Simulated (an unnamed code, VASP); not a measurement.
**PtS2: VASP beside the unnamed code**

Wanted: the spread between two codes on one cell, functional and k mesh. The structure shown is the start of the unnamed-code relaxation below; VASP solves that cell, so the two are compared at the walk's first step.

Calculated with the unnamed code; plane waves, with VASP 6.6.1 beside it; PBEsol with D3(BJ).

### Step 1. The structure

It takes space group P-3m1 (No. 164, trigonal). Conventional cell: a = 3.589 Å, b = 3.589 Å, c = 4.483 Å, α = 90.00°, β = 90.00°, γ = 120.00°. S has 3 Pt at 2.39 Å nearest. Nearest to Pt lie 6 S at 2.39 Å. Farther neighbours and most contacts between anions are not listed.

### Step 2. The unnamed code: relaxation, PBEsol with D3(BJ)

The unnamed code runs on its PAW soft_1 files.

The two programs are compared at the cell with which this relaxation starts, whose forces are those of its first step.

input.yaml reads:

```yaml
crystal:
  lattice:
    - [3.5894784128, 0.0, 0.0]
    - [-1.7947392064, 3.1085794919, 0.0]
    - [0.0, 0.0, 4.4826514164]
  atoms:
    - { symbol: S, position: [0.3333333333, 0.6666666667, 0.2673001743] }
    - { symbol: S, position: [0.6666666667, 0.3333333333, 0.7326998257] }
    - { symbol: Pt, position: [0.0, 0.0, 0.0] }
kpoints:
  mp_grid: { grid: [15, 15, 12] }
hamiltonian:
  xc: pbesol
  dispersion: d3bj
  pseudopotentials: { kind: paw, paw: { folder: soft_1 }, xc_functional: pbe }
scf:
  occupations: { method: methfessel_paxton, width: 0.2 }
output:
  forces: true
  stress: true
  eigenvalues: true
relax:
  adjacent_minimum: "off"
  f_tol: 0.001
  max_steps: 60
  cell: { stress_tol: 0.01, fix: [volume] }
```

Launch:

```sh
$ dft run input.yaml --threads 4 --pin off --max-ram 10240MiB --backend cpu --events-out ev --progress --plain --runs-dir out
```

Numbers of over 12 decimals in the logs are rounded to 6 here.

What it wrote:

```text
Engine: dft, x86_64-unknown-linux-gnu
Pseudopotentials: kind: paw
Pseudopotential: S, paw, valence charge 6, recommended cutoff 420 eV (normal), soft_1/S.paw
Pseudopotential: Pt, paw, valence charge 18, recommended cutoff 420 eV (normal), soft_1/Pt.paw
Functional definition: PBEsol
  exchange = pbesol_x
  correlation = pbesol_c
Crystal: 3 atoms, lattice volume = 50.018 Å³
Basis set: ecut = 420 eV, 981 PW (Γ), exchange–correlation on 48×48×60 points (8 copies of the dense FFT grid, shifted against one another)
Bands: 19, of which v1, the nominal top of the filled ones, is band 15 counted from 1 (14 counted from 0)
Symmetry: 12 space group operations
Space group: P-3m1 (ITA 164), of the structure as read, at distance tolerance 3.7e-5 Å
k-points: 284 of 2700
Non-local potential: S, projectors of the file, l = 0: 2, l = 1: 2, l = 2: 1
Non-local potential: Pt, projectors of the file, l = 0: 3, l = 1: 2, l = 2: 2, l = 3: 1
PAW form: soft (Blöchl's): semilocal exchange-correlation on the pseudo side does not see the compensation charge
PAW frozen core: S, regenerated for the run's functional, and the local potential with it (the file was generated under x = pbe(κ = 0.804, μ = 0.219515), c = pbe(β = 0.066725))
PAW frozen core: Pt, regenerated for the run's functional, and the local potential with it (the file was generated under x = pbe(κ = 0.804, μ = 0.219515), c = pbe(β = 0.066725))
PAW one-centre angular grid: S, 110 points (default); XC on 64 Gauss nodes
PAW one-centre angular grid: Pt, 590 points (default); XC on 64 Gauss nodes
Initial density: superposition of atomic densities (chi_scale 0.1, normalization cell, long waves kept (reshape's long-wave potential 0.01 eV rms))
Initial wavefunctions: pseudopotential atomic-orbital guess
Functional: x = pbesol(κ = 0.804, μ = 0.123457), c = pbesol(β = 0.046)
SCF iter   1: F=—  HF=-14158.157621 eV  |F-HF|=—  |Δ(HF+E_count)|=         —  Δρ=7.81e-2  dr2=2.59e0  ethr=3.10e-3  ⟨swp⟩=6.3  Hψ=29055  notcnv=0
preconditioner: auto → Resta (q_TF=auto, 2.505 Å⁻¹)  ε∞=7.5  [insulator: Δε(μ)=0.318 eV  Ē_g=9.648 eV  σ=0.200 eV  W_gap=0.63  n_scr=20 (ndim 8)  ℏωp=24.6 eV  f_vac=0.000  D(μ)=-0.01/eV (n_scr^D=0)  ε∞_Penn≈7.5]
SCF iter   2: F=—  HF=-14157.717070 eV  |F-HF|=—  |Δ(HF+E_count)|=   4.41e-1  S|Δr|=    0.00e0  Δρ=3.61e-2  dr2=4.92e-1  ethr=3.10e-3  ⟨swp⟩=2.8  Hψ=10460  notcnv=0
preconditioner: auto → Kerker (q_TF=auto, 2.505 Å⁻¹)  [metal: Δε(μ)=0.081 eV  Ē_g=9.658 eV  σ=0.200 eV  W_gap=0.33  n_scr=20 (ndim 8)  ℏωp=24.6 eV  f_vac=0.000  D(μ)=0.10/eV (n_scr^D=0)]
SCF iter   3: F=—  HF=-14157.622115 eV  |F-HF|=—  |Δ(HF+E_count)|=   9.50e-2  S|Δr|=    0.00e0  Δρ=5.05e-3  dr2=6.24e-3  ethr=1.64e-3  ⟨swp⟩=2.4  Hψ=7747  notcnv=0
SCF iter   4: F=—  HF=-14157.622106 eV  |F-HF|=—  |Δ(HF+E_count)|=   9.14e-6  S|Δr|=    0.00e0  Δρ=6.82e-4  dr2=2.54e-4  ethr=2.08e-5  ⟨swp⟩=2.8  Hψ=12307  notcnv=0
SCF iter   5: F=—  HF=-14157.622158 eV  |F-HF|=—  |Δ(HF+E_count)|=   5.21e-5  S|Δr|=    0.00e0  Δρ=1.84e-4  dr2=2.90e-5  ethr=8.48e-7  ⟨swp⟩=2.2  Hψ=9016  notcnv=0
SCF iter   6: F=—  HF=-14157.622182 eV  |F-HF|=—  |Δ(HF+E_count)|=   2.33e-5  S|Δr|=    0.00e0  Δρ=4.76e-5  dr2=1.41e-6  ethr=9.68e-8  ⟨swp⟩=2.6  Hψ=8476  notcnv=0
SCF iter   7: F=-14157.622182 eV  HF=-14157.622182 eV  |F-HF|=2.38e-8  |Δ(HF+E_count)|=   3.34e-7  S|Δr|=    0.00e0  Δρ=9.89e-6  dr2=8.64e-8  ethr=3.33e-10  ⟨swp⟩=8.0  Hψ=29099  notcnv=0
SCF 1 converged in 7 iterations: F = -14157.622182 eV  dr2 = 8.64e-8
  greatest PAW one-centre occupation: 1.000 electrons in one spin orbital (limit 2), on the Pt atom at site 2 (counted from 0), in its partial waves of l = 0
relax step   1: F+E_penalty+E_count = -14157.62218203 eV  Δ(F+E_penalty+E_count) = +0.000e0 eV  max|allowed force component| = 2.231e-1 eV/Å  Δτ_max = 0.0000 Å  P = -4.378 GPa  Ω = 50.018 Å³  fix = [volume]  reactions: volume -4.378 GPa  (7 SCF iters, dr2 threshold 1.00e-7 eV, accepted)
[...]
relax step   2: F+E_penalty+E_count = -14157.62825287 eV  Δ(F+E_penalty+E_count) = -6.071e-3 eV  max|allowed force component| = 4.493e-3 eV/Å  Δτ_max = 0.0186 Å  P = -2.467 GPa  Ω = 50.018 Å³  fix = [volume]  reactions: volume -2.467 GPa  (5 SCF iters, dr2 threshold 3.00e-7 eV, accepted)
[...]
relax step   3: F+E_penalty+E_count = -14157.62835087 eV  Δ(F+E_penalty+E_count) = -9.800e-5 eV  max|allowed force component| = 4.074e-3 eV/Å  Δτ_max = 0.0003 Å  P = -2.323 GPa  Ω = 50.018 Å³  energy of the carried Pulay correction = -2.768e-18 eV  fix = [volume]  reactions: volume -2.323 GPa  (5 SCF iters, dr2 threshold 1.02e-7 eV, accepted)
[...]
relax step   4: F+E_penalty+E_count = -14157.62835448 eV  Δ(F+E_penalty+E_count) = -3.611e-6 eV  max|allowed force component| = 1.088e-4 eV/Å  Δτ_max = 0.0003 Å  P = -2.324 GPa  Ω = 50.018 Å³  energy of the carried Pulay correction = -2.768e-18 eV  fix = [volume]  reactions: volume -2.324 GPa  (5 SCF iters, dr2 threshold 2.70e-9 eV, accepted)
[...]
relax step   5: F+E_penalty+E_count = -14157.62835154 eV  Δ(F+E_penalty+E_count) = +2.938e-6 eV  max|allowed force component| = 1.694e-4 eV/Å  Δτ_max = 0.0000 Å  P = -2.323 GPa  Ω = 50.018 Å³  fix = [volume]  reactions: volume -2.323 GPa  stress off target by 3.90e-6 GPa on what of the cell is left free  SCF on the basis re-selected at this cell (its energy is not comparable with the rows above)  (8 SCF iters)
basis re-selected at this cell: Δ(F+E_penalty+E_count) = +2.938e-6 eV, ΔP = +0.001 GPa vs the last step (what re-selecting the basis moved, of the pressure what is left beyond the Pulay correction that the steps carried, after the strain that the cell walked since its last selection, with what the two solves' SCF thresholds leave and, on support functions, any second-order correction that the steps lacked; it is no measure of the basis error at this ecutwfc). The dense FFT grid was sized anew with the basis: this SCF ran on 24×24×32 points, the steps before it on 24×24×30, so part of this shift can come from that change (see relax.cell in the input reference). [rest of the remark cut]
SCF converged after 8 iterations
Stability not checked: this state was not tested for a lower state beside it, because cold or Methfessel-Paxton smearing, or corrected tetrahedra, fill the levels in a way that the test cannot read (fill_not_monotonic; see scf.lower_state_search)
Free energy (F): -14157.628352 eV
Harris-Foulkes:  -14157.628352 eV  (|F-HF|=0.00e0)
Internal energy: -14157.630444 eV  (E = F + TS)
E sigma→0 (E₀):  -14157.628875 eV
Entropy (-TS):   0.002093 eV (0.698 meV/atom)
Fermi energy:    13.020745 eV
--- Per-component energies (eV) ---
  E_band       = -273.726740
  E_kinetic    = 807.326904
  E_local      = -2668.877256  (includes V_loc(G=0)·N_el)
  E_nonlocal   = 275.934422
  E_hartree    = 1044.039082
  E_xc         = -407.494148
  E_vxc        = -436.785962  (∫ρ·V_xc dr)
  E_paw        = -10530.144978  (= ΣΔE_a)
  E_vpaw       = -339.404154  (= ΣTr[D̂ρ^β])
  E_aug_tail   = 0.001131  (compensation charges beyond the density's cutoff)
  E_ewald      = -2677.631975
  E_disp       = -1.194554  (pairwise vdW)
  E_core_change = 0.410930  (= ΣΔE_core)
  E_smearing   = 0.002093  (= −TS)
  E_closure    = 0.000000  (closes the sum)
  Σ components = -14157.628352   (vs F -14157.628352, Δ=0.00e0)
--- Forces (eV/Å), atoms counted from 1 ---
  atom   1  S     -0.00000000    -0.00000000     0.00016943
  atom   2  S      0.00000000     0.00000000    -0.00016943
  atom   3  Pt     0.00000000    -0.00000000     0.00000000
  max |Σ_I F_I| component: 2.31e-18 eV/Å
--- Stress (GPa, compression-positive) ---
       -2.323419      -0.000000      -0.000000
       -0.000000      -2.323419       0.000000
       -0.000000       0.000000      -2.323413
  P = ⅓ Tr σ = -2.3234 GPa (-23.234 kbar)
--- Band table (eV; the first three rows and the last of 284) ---
  k-point 0: bands = [... 11 lower, 10.5123, 11.3916, 11.3916, 13.2341, 14.0611, 14.0611, 16.2220, 18.0500]
  k-point 1: bands = [... 11 lower, 10.4958, 11.3397, 11.3397, 13.0792, 14.1473, 14.1473, 16.3139, 18.2053]
  k-point 2: bands = [... 11 lower, 10.4386, 11.2068, 11.2068, 12.6890, 14.3799, 14.3799, 16.5840, 18.5982]
  k-point 283: bands = [... 11 lower, 8.2368, 9.1399, 10.3775, 10.3775, 15.1920, 15.1920, 19.8248, 20.2543]
--- Relaxed structure (4 steps of the walk, 4 accepted, 1 SCFs on fresh bases) ---
  F+E_penalty+E_count = -14157.62835154 eV   max|allowed force component| = 1.694e-4 eV/Å   (the final SCF, on the basis selected at the relaxed cell)
  cell:  # Å, volume = 50.0182 Å³
    - [3.570836, 0, 0]
    - [-1.785418, 3.092435, 0]
    - [0, 0, 4.529579]
  atoms:
    - { symbol: S, position: [0.333333, 0.666667, 0.263153] }
    - { symbol: S, position: [0.666667, 0.333333, 0.736847] }
    - { symbol: Pt, position: [0, 0, 0] }
```

It took 11 s on 4 threads of Intel Xeon Platinum 8581C at 2.10GHz (Emerald Rapids), shared host; peak memory 0.61 GiB.

The column dr2 measures how far the density is from self-consistency, as an energy; F and HF (Harris–Foulkes) agree once it is small.

### Step 3. VASP: single point, PBEsol with D3(BJ), start cell, pair 1

The same cell, functional, mesh and smearing now go to VASP, with its own data sets.

Lines of VASP's logs that name or quote its potential files are left out.

INCAR reads:

```
SYSTEM = PtS2
PREC = Accurate
ENCUT = 400
EDIFF = 1E-06
NELM = 120
ISMEAR = 1
SIGMA = 0.2
LREAL = .FALSE.
ALGO = Normal
GGA = PS
IVDW = 12
NBANDS = 17
LASPH = .TRUE.
LORBIT = 11
LWAVE = .FALSE.
LCHARG = .FALSE.
ISIF = 2
GGA_COMPAT = .FALSE.
KPAR = 2
```

POSCAR reads:

```
PtS2
1.0
    3.5894780000      0.0000000000      0.0000000000
   -1.7947390000      3.1085790000      0.0000000000
    0.0000000000      0.0000000000      4.4826510000
S Pt
2 1
Direct
    0.3333333333      0.6666666667      0.2673003096
    0.6666666667      0.3333333333      0.7326999135
    0.0000000000      0.0000000000      0.0000000000
```

KPOINTS reads:

```
Automatic mesh
0
Gamma
15 15 12
0 0 0
```

PAW data sets: S and Pt (PBE family, release 64).

Launch:

```sh
$ mpirun -np 2 vasp_std
```

What it wrote:

```text
[banner, memory and clock lines left out]
running    2 mpi-ranks, on    1 nodes
 distrk:  each k-point on    1 cores,    2 groups
 distr:  one band on    1 cores,    1 groups

 POSCAR found type information on POSCAR S Pt
 POSCAR found :  2 types and       3 ions
|                                                                             |
|               ----> ADVICE to this user running VASP <----                  |
|                                                                             |
|     You enforced a specific xc type in the INCAR file but a different       |
|     [... a line on the potential file left out ...]
|     I HOPE YOU KNOW WHAT YOU ARE DOING!                                     |
|                                                                             |

 LDA part: xc-table for (Slater+PW92), standard interpolation
 POSCAR, INCAR and KPOINTS ok, starting setup
 FFT: planning ... GRIDC
 FFT: planning ... GRID_SOFT
 FFT: planning ... GRID
 WAVECAR not read
 entering main loop
       N       E                     dE             d eps       ncg     rms          rms(c)
DAV:   1     0.872289494135E+02    0.87229E+02   -0.91041E+03 10136   0.934E+02
DAV:   2    -0.145472212117E+02   -0.10178E+03   -0.98835E+02 12157   0.204E+02
DAV:   3    -0.182106832261E+02   -0.36635E+01   -0.36417E+01 12106   0.401E+01
DAV:   4    -0.182438919254E+02   -0.33209E-01   -0.33193E-01 13103   0.421E+00
DAV:   5    -0.182443317394E+02   -0.43981E-03   -0.43977E-03 12515   0.461E-01    0.184E+01
DAV:   6    -0.172634041463E+02    0.98093E+00   -0.68820E+00  9812   0.248E+01    0.125E+01
DAV:   7    -0.170030004752E+02    0.26040E+00   -0.12654E+00  9826   0.115E+01    0.572E+00
DAV:   8    -0.169776283182E+02    0.25372E-01   -0.76728E-02 10987   0.197E+00    0.131E+00
DAV:   9    -0.169740007303E+02    0.36276E-02   -0.85322E-03 11909   0.919E-01    0.267E-01
DAV:  10    -0.169740148670E+02   -0.14137E-04   -0.12620E-03 11378   0.234E-01    0.804E-02
DAV:  11    -0.169740285362E+02   -0.13669E-04   -0.43375E-05 13069   0.606E-02    0.371E-02
DAV:  12    -0.169740282655E+02    0.27072E-06   -0.78599E-06 11271   0.265E-02
   1 F= -.18168408E+02 E0= -.18169038E+02  d E =0.188894E-02
```

Hardware: 2 MPI ranks of Intel Xeon 6975P-C (Granite Rapids), shared host.

From OUTCAR (step 3):

```text
ion  position               nearest neighbor table
   1  0.333  0.667  0.267-   3 2.39   3 2.39   3 2.39
   2  0.667  0.333  0.733-   3 2.39   3 2.39   3 2.39
   3  0.000  0.000  0.000-   2 2.39   2 2.39   2 2.39   1 2.39   1 2.39   1 2.39

  LATTYP: Found a hexagonal cell.
 ALAT       =     3.5894780000
 C/A-ratio  =     1.2488308885

 Subroutine GETGRP returns: Found 12 space group operations
 (whereof 12 operations were pure point group operations)

The static configuration has the point symmetry D_3d.

 Found    284 irreducible k-points:

   k-points           NKPTS =    284   k-points in BZ     NKDIM =    284   number of bands    NBANDS=     17

   dimension x,y,z NGX =    24 NGY =   24 NGZ =   30
   dimension x,y,z NGXF=    48 NGYF=   48 NGZF=   60

   ENCUT  =  400.0 eV  29.40 Ry    5.42 a.u.   5.85  5.85  7.31*2*pi/ulx,y,z

   NELECT =      22.0000    total number of electrons

 k-points in reciprocal lattice and weights: Automatic mesh
   0.00000000  0.00000000  0.00000000       0.000
   0.06666667  0.00000000  0.00000000       0.002
   0.13333333  0.00000000  0.00000000       0.002
   0.20000000  0.00000000  0.00000000       0.002
   0.26666667  0.00000000  0.00000000       0.002
   0.33333333  0.00000000  0.00000000       0.002
   0.40000000  0.00000000  0.00000000       0.002
   0.46666667  0.00000000  0.00000000       0.002
   0.06666667  0.06666667  0.00000000       0.002
[...]
0.33333333  0.26666667  0.50000000       0.004
   0.33333333  0.33333333  0.50000000       0.001

 average (electrostatic) potential at core
       1 -84.3966       2 -84.3966       3 -66.9213

 E-fermi :   8.3336

 k-point     1 :       0.0000    0.0000    0.0000
  band No.  band energies     occupation
    ...
      6       4.1124      2.00000
      7       4.1124      2.00000
      8       5.8854      2.00000
      9       6.7570      2.00000
     10       6.7570      2.00000
     11       8.6458     -0.04975
     12       9.2718     -0.00000
     13       9.2718     -0.00000
     14      11.5375     -0.00000
     15      13.3123      0.00000
    ...

 k-point     2 :       0.0667    0.0000    0.0000
  band No.  band energies     occupation
    ...
      7       4.0668      2.00000
      8       5.7176      2.00000
      9       6.6600      2.00000
     10       6.7109      2.00000
     11       8.2792      1.44205
     12       9.3211     -0.00000
     13       9.4966     -0.00000
     14      11.8730     -0.00000
     15      13.5450      0.00000
     16      15.4525      0.00000
    ...

 k-point     3 :       0.1333    0.0000    0.0000
  band No.  band energies     occupation
    ...
      7       3.9512      2.00000
      8       5.2825      2.00000
      9       6.4743      2.00000
     10       6.5590      2.00000
     11       7.7161      2.00011
     12       9.4793     -0.00000
     13       9.7460     -0.00000
     14      12.6141      0.00000
     15      14.0753      0.00000
     16      15.2676      0.00000
    ...

 Edisp (eV)   -1.19438

  Total      -1.58291    -1.58291    -1.12972     0.00000     0.00000     0.00000
  in kB     -50.70357   -50.70356   -36.18707     0.00000     0.00000     0.00000
  external pressure =      -45.86 kB  Pullay stress =        0.00 kB

  energy-cutoff  :      400.00
  volume of cell :       50.02
      direct lattice vectors                 reciprocal lattice vectors
     3.589478000  0.000000000  0.000000000     0.278592040  0.160845196  0.000000000
    -1.794739000  3.108579000  0.000000000     0.000000000  0.321690393  0.000000000
     0.000000000  0.000000000  4.482651000     0.000000000  0.000000000  0.223082279

 POSITION                                       TOTAL-FORCE (eV/Angst)
 -----------------------------------------------------------------------------------
     -0.00000      2.07239      1.19821        -0.000000      0.000000     -0.252275
      1.79474      1.03619      3.28444         0.000000     -0.000000      0.252275
      0.00000      0.00000      0.00000        -0.000000      0.000000      0.000000
 -----------------------------------------------------------------------------------
    total drift:                                0.000000      0.000000     -0.000485

  FREE ENERGIE OF THE ION-ELECTRON SYSTEM (eV)
  ---------------------------------------------------
  free  energy   TOTEN  =       -18.1684083612 eV

  energy  without entropy=      -18.1702972998  energy(sigma->0) =      -18.16903801

 total charge
# of ion       s       p       d       tot
------------------------------------------
    1        1.363   2.229   0.000   3.592
    2        1.363   2.229   0.000   3.592
    3        0.692   0.769   7.997   9.459
--------------------------------------------------
tot          3.418   5.227   7.997  16.642

[... 3 further parts left out ...]
```

The run ends at a pressure of -4.59 GPa, with forces up to 0.25 eV/Å.

### Step 4. Side by side

Known differences besides the potentials themselves: the data sets hold 30 valence electrons in the unnamed code (on its PAW soft_1 files) and 22 in VASP; the cutoff is 420 eV in the unnamed code and 400 eV in VASP; the unnamed code makes its cores anew for this functional, VASP keeps those of its PBE data sets. Total energies have different zeros and are not compared.

Forces (eV/Å; atoms numbered as in POSCAR):

```csv
atom,"unnamed code x, y, z","VASP x, y, z"
S1,"0.000, 0.000, -0.223","0.000, 0.000, -0.252"
S2,"0.000, 0.000, 0.223","0.000, 0.000, 0.252"
Pt3,"0.000, 0.000, 0.000","0.000, 0.000, 0.000"
```

The forces differ by 14 meV/Å r.m.s., which is 11.6 % of the r.m.s. force of 0.119 eV/Å (both taken over all components).

### Step 5. The unnamed code: relaxation, PBEsol with D3(BJ)

The two programs are compared at the cell with which this relaxation starts, whose forces are those of its first step. The cell compared in this pair holds 50.98 Å³, against 50.02 Å³ for the pair before.

The structure compared here is the start of the unnamed-code relaxation; VASP solves that cell, so the two are compared at the walk's first step.

input.yaml, the sections that differ from step 2:

```yaml
crystal:
  lattice:
    - [3.593580714, 0.0, 0.0]
    - [-1.796790357, 3.1121321889, 0.0]
    - [0.0, 0.0, 4.5584309248]
  atoms:
    - { symbol: S, position: [0.3333333333, 0.6666666667, 0.2631534398] }
    - { symbol: S, position: [0.6666666667, 0.3333333333, 0.7368465602] }
    - { symbol: Pt, position: [0.0, 0.0, 0.0] }
# kpoints, hamiltonian, scf, output, relax: as in step 2
```

Launch:

```sh
$ dft run input.yaml --threads 4 --pin off --max-ram 10240MiB --backend cpu --events-out ev --progress --plain --runs-dir out
```

What it wrote:

```text
[...]
Crystal: 3 atoms, lattice volume = 50.980 Å³
Basis set: ecut = 420 eV, 999 PW (Γ), exchange–correlation on 50×50×64 points (8 copies of the dense FFT grid, shifted against one another)
Bands: 19, of which v1, the nominal top of the filled ones, is band 15 counted from 1 (14 counted from 0)
Symmetry: 12 space group operations
[...]
k-points: 284 of 2700
[...]
--- Relaxed structure (4 steps of the walk, 4 accepted, 1 SCFs on fresh bases) ---
[...]
cell:  # Å, volume = 50.9801 Å³
    - [3.573050, 0, 1.5283495772967866e-18]
    - [-1.786525, 3.094352, -7.64174788648444e-19]
    - [1.938700291295413e-18, 0, 4.610968]
  atoms:
    - { symbol: S, position: [0.333333, 0.666667, 0.258827] }
    - { symbol: S, position: [0.666667, 0.333333, 0.741173] }
    - { symbol: Pt, position: [0, 0, 0] }
[key lines of the parts left out:]
SCF converged after 7 iterations
Free energy (F): -14157.612244 eV
Fermi energy:    12.675219 eV
P = ⅓ Tr σ = -2.9928 GPa (-29.928 kbar)
```

Elapsed: 10 s, on 4 threads of Intel Xeon Platinum 8581C at 2.10GHz (Emerald Rapids), shared host; peak memory 0.61 GiB.

(Continued in part 2 of 2.)

[Lines on the potential files, build, host, timing and source positions are cut from VASP's logs without a mark.]

[Logs are printed without paths, hosts, clocks, repeated set-up lines and the standing remarks that a program may print on its own settings, such as how far it seeks lower states.]

[Hosts, paths, dates, database ids (printed as entryN), source tags and the programs' standing remarks are cut or masked in the printed files.]

[VASP runs that did not converge can be left out without a line of their own.]
